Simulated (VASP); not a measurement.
# Li3Pb (I4/mmm) in VASP: further runs, part 2 of 2

VASP 6.6.1. Earlier steps stand in the parts before.

### Step 3. Single point, PBEsol

The input, run.py:

```python
from ase.calculators.vasp import Vasp
from ase.dft.bandgap import bandgap
from ase.io import read

atoms = read('Li3Pb.xyz')
calc = Vasp(
    directory='calc',
    xc='pbesol',
    pp='PBE',
    setups='recommended',
    pp_version='54',
    prec='Accurate',
    encut=520,
    ediff=1e-07,
    ismear=0,
    sigma=0.05,
    lreal=False,
    lasph=True,
    nelm=100,
    algo='Normal',
    isif=2,
    lwave=False,
    lcharg=True,
    lelf=True,
    lvhar=True,
    kpts=[8, 8, 8],
    gamma=True,
)
atoms.calc = calc

print('energy (eV):', atoms.get_potential_energy())
print('free energy (eV):', atoms.get_potential_energy(force_consistent=True))
print('forces (eV/A):')
print(atoms.get_forces())
print('stress (eV/A^3, Voigt):', atoms.get_stress())
print('Fermi level (eV):', calc.get_fermi_level())
gap, top, bottom = bandgap(calc)
print('band gap (eV):', gap, 'from (spin, k, band)', top, 'to', bottom)
```

The input, Li3Pb.xyz:

```xyz
4
Lattice="-2.3357427300 2.3357427300 3.3442921900 2.3357427300 -2.3357427300 3.3442921900 2.3357427300 2.3357427300 -3.3442921900" Properties=species:S:1:pos:R:3 pbc="T T T"
Pb     0.0000000000      0.0000000000      0.0000000000
Li     0.0000000000      0.0000000000      3.3442921900
Li     2.3357427300      0.0000000000      1.6721460950
Li     0.0000000000      2.3357427300      1.6721460950
```

Potentials or basis: VASP PAW PBE potentials, release 54 (Pb_d, Li_sv).

Run with:

```
$ python run.py
```

What it wrote:

```text
energy (eV): -11.27446665
free energy (eV): -11.2754562
forces (eV/A):
[[-0.  0. -0.]
 [-0.  0. -0.]
 [ 0. -0. -0.]
 [-0.  0.  0.]]
stress (eV/A^3, Voigt): [ 0.00187947  0.00187947  0.00273989  0.         -0.         -0.        ]
Fermi level (eV): 3.67408111
band gap (eV): 0.0 from (spin, k, band) (None, None, None) to (None, None, None)
```

OUTCAR:

```text
ENCUT = 520.000000
   EDIFF = 1.00e-07
   GGA = PS
   PREC = Accurate
   ISIF = 2
   ISMEAR = 0
   NELM = 100
[... 662 lines left out ...]
      0.00000      0.00000      3.34429        -0.000000      0.000000     -0.000000
      2.33574     -0.00000      1.67215         0.000000     -0.000000     -0.000000
     -0.00000      2.33574      1.67215        -0.000000      0.000000      0.000000
 -----------------------------------------------------------------------------------
    total drift:                                0.000000      0.000000      0.000000

  FREE ENERGIE OF THE ION-ELECTRON SYSTEM (eV)
  ---------------------------------------------------
  free  energy   TOTEN  =       -11.2754562022 eV

  energy  without entropy=      -11.2734771043  energy(sigma->0) =      -11.27446665
```

INCAR:

```text
ENCUT = 520.000000
SIGMA = 0.050000
EDIFF = 1.00e-07
ALGO = Normal
GGA = PS
PREC = Accurate
ISIF = 2
ISMEAR = 0
NELM = 100
LASPH = .TRUE.
LCHARG = .TRUE.
LELF = .TRUE.
LVHAR = .TRUE.
LWAVE = .FALSE.
LREAL = .FALSE.
```

Run time: 39 s. Hardware: 1 thread of Intel Xeon Platinum 8488C (Sapphire Rapids), shared host; peak memory 0.23 GiB.

Results:

| Property | Result |
| --- | --- |
| Free energy | -11.2755 eV |
| Band gap on the k mesh | none (metal or under the smearing width) |

Caveat: the cutoff is under 1.25 times the usual one of these potentials, so pressure, stress and relaxed cells hold a basis-set (Pulay) error; the PAW data sets were made with another functional, which shifts forces and pressure a little. Spin-orbit coupling is left out, which matters for the levels of Pb.

### Step 4. Single point, B3LYP (cell strained at random at fixed volume)

The input, POSCAR:

```
Li3Pb
1.0
   -2.4014280000      2.3548760000      3.3251100000
    2.3997990000     -2.3068650000      3.2904390000
    2.3679060000      2.2733430000     -3.2915770000
Pb Li
1 3
Direct
    0.0000000000      0.0000000000      0.0000000000
    0.5000000000      0.5000000000      0.0000000000
    0.2500000000      0.7500000000      0.5000000000
    0.7500000000      0.2500000000      0.5000000000
```

The input, INCAR.step1:

```
SYSTEM = Li3Pb
PREC = Normal ; ENCUT = 300
EDIFF = 1E-5 ; ISMEAR = 1
SIGMA = 0.1 ; LREAL = .False.
LASPH = .True. ; NELM = 60
ALGO = Normal ; ISIF = 2
LWAVE = .True. ; LCHARG = .False.
ISYM = 1 ; GGA = PE
```

The input, INCAR.step2:

```
SYSTEM = Li3Pb
PREC = Normal ; ENCUT = 300
EDIFF = 1E-6 ; ISMEAR = 1
SIGMA = 0.1 ; LREAL = .False.
LASPH = .True. ; NELM = 60
ALGO = Normal ; ISIF = 2
LWAVE = .False. ; LCHARG = .False.
GGA = B3 ; LHFCALC = .True.
AEXX = 0.2 ; AGGAX = 0.72
AGGAC = 0.81 ; ALDAC = 0.19
PRECFOCK = Fast ; HFRCUT = -1
ISYM = 1 ; ISTART = 1
```

The input, KPOINTS:

```
Automatic mesh
0
Gamma
  4 4 4
  0 0 0
```

Potentials or basis: VASP PAW PBE potentials, release 64 (Pb, Li).

Run with:

```
$ cat potpaw_PBE.64/Pb/POTCAR potpaw_PBE.64/Li/POTCAR > POTCAR
$ cp INCAR.step1 INCAR
$ mpirun -np 1 vasp_std > vasp.out
$ cp INCAR.step2 INCAR
$ mpirun -np 1 vasp_std > vasp.out
```

It took 76 s on 1 thread of Intel Xeon Platinum 8488C (Sapphire Rapids), shared host; peak memory 0.13 GiB.

The run converged, but some of its settings lie outside the range that counts as converged, so its numbers aren't taken as properties of the crystal.

What came out:

```
Free energy            : -10.7849 eV
Pressure               : 0.8 GPa
Largest force          : 0.041 eV/Å
Band gap on the k mesh : none (metal or under the smearing width)
```

Caveat: the k mesh is coarse (spacing up to 0.48 Å⁻¹), so the values aren't converged, least of all with exact exchange; the PAW data sets were made with another functional, which shifts forces and pressure a little.

### Step 5. Atomic charges, optB86b-vdW, spin-orbit coupling, no magnetisation

The input, INCAR:

```
SYSTEM = Li3Pb
PREC     = Accurate       ! precision mode
ENCUT    = 520            ! plane-wave cutoff, eV
EDIFF    = 1E-7           ! SCF threshold, eV
ISMEAR   = 0              ! smearing method
SIGMA    = 0.01           ! smearing width, eV
LREAL    = .FALSE.        ! projectors in reciprocal space
LASPH    = .TRUE.         ! aspherical terms in the spheres
NELM     = 60             ! most SCF steps
ALGO     = Normal         ! electronic algorithm
ISIF     = 2              ! what is computed and relaxed
LWAVE    = .FALSE.        ! write WAVECAR
LCHARG   = .TRUE.         ! write CHGCAR
MAGMOM   = 0 0 0 0 0 0 0 0 0 0 0 0 ! initial moments
LORBIT   = 11             ! projections on sites
LSORBIT  = .TRUE.         ! spin-orbit coupling
GGA_COMPAT= .FALSE.      
GGA      = MK             ! functional
LUSE_VDW = .TRUE.       
AGGAC    = 0.0          
PARAM1   = 0.1234       
PARAM2   = 1.0          
LVHAR    = .TRUE.
```

The input, KPOINTS:

```
Automatic mesh
0
G
  6 6 6
  0 0 0
```

The input, POSCAR:

```
Li3Pb
1.0
   -2.3357427300      2.3357427300      3.3442921900
    2.3357427300     -2.3357427300      3.3442921900
    2.3357427300      2.3357427300     -3.3442921900
Pb Li
1 3
Cartesian
    0.0000000000      0.0000000000      0.0000000000
    0.0000000000      0.0000000000      3.3442921900
    2.3357427300      0.0000000000      1.6721460950
    0.0000000000      2.3357427300      1.6721460950
```

Potentials or basis: VASP PAW PBE potentials, release 64 (Pb_d, Li_sv).

Run with:

```
$ cat potpaw_PBE.64/Pb_d/POTCAR potpaw_PBE.64/Li_sv/POTCAR > POTCAR
$ mpirun -np 1 vasp_ncl > vasp.out
```

Run time: 3.1 min. Hardware: 1 thread of Intel Xeon Platinum 8488C (Sapphire Rapids), shared host; peak memory 0.77 GiB.

It converged, with:

- Free energy: -5.4712 eV
- Valence electrons inside the program's atomic spheres: Pb 12.13; Li 2.08, 2.10

Caveat: the cutoff is under 1.25 times the usual one of these potentials, so pressure, stress and relaxed cells hold a basis-set (Pulay) error; the PAW data sets were made with another functional, which shifts forces and pressure a little.

### Step 6. Overview

| task | level | potentials or basis | spin | k mesh | smearing | further INCAR settings | gap on the mesh (eV) |
| --- | --- | --- | --- | --- | --- | --- | --- |
| single point | PBEsol | VASP PAW PBE potentials, release 54 (Pb_d, Li_sv) | off | 8 × 8 × 8 | gaussian 0.05 eV | ALGO = Normal; EDIFF = 1e-06 | none |
| single point | PBEsol | VASP PAW PBE potentials, release 54 (Pb_d, Li_sv) | off | 8 × 8 × 8 | gaussian 0.05 eV | ALGO = Normal; EDIFF = 1.00e-07 | none |
| atomic charges | optB86b-vdW | VASP PAW PBE potentials, release 64 (Pb_d, Li_sv) | SOC, no magnetisation | 6 × 6 × 6 | gaussian 0.01 eV | ALGO = Normal; EDIFF = 1e-07 | - |

Alike in all rows: cell as given; cutoff (eV) 520.

Caveats: the cutoff is under 1.25 times the usual one of these potentials, so pressure, stress and relaxed cells hold a basis-set (Pulay) error; the PAW data sets were made with another functional, which shifts forces and pressure a little.

Absolute energies hang on the potentials; compare differences alone.
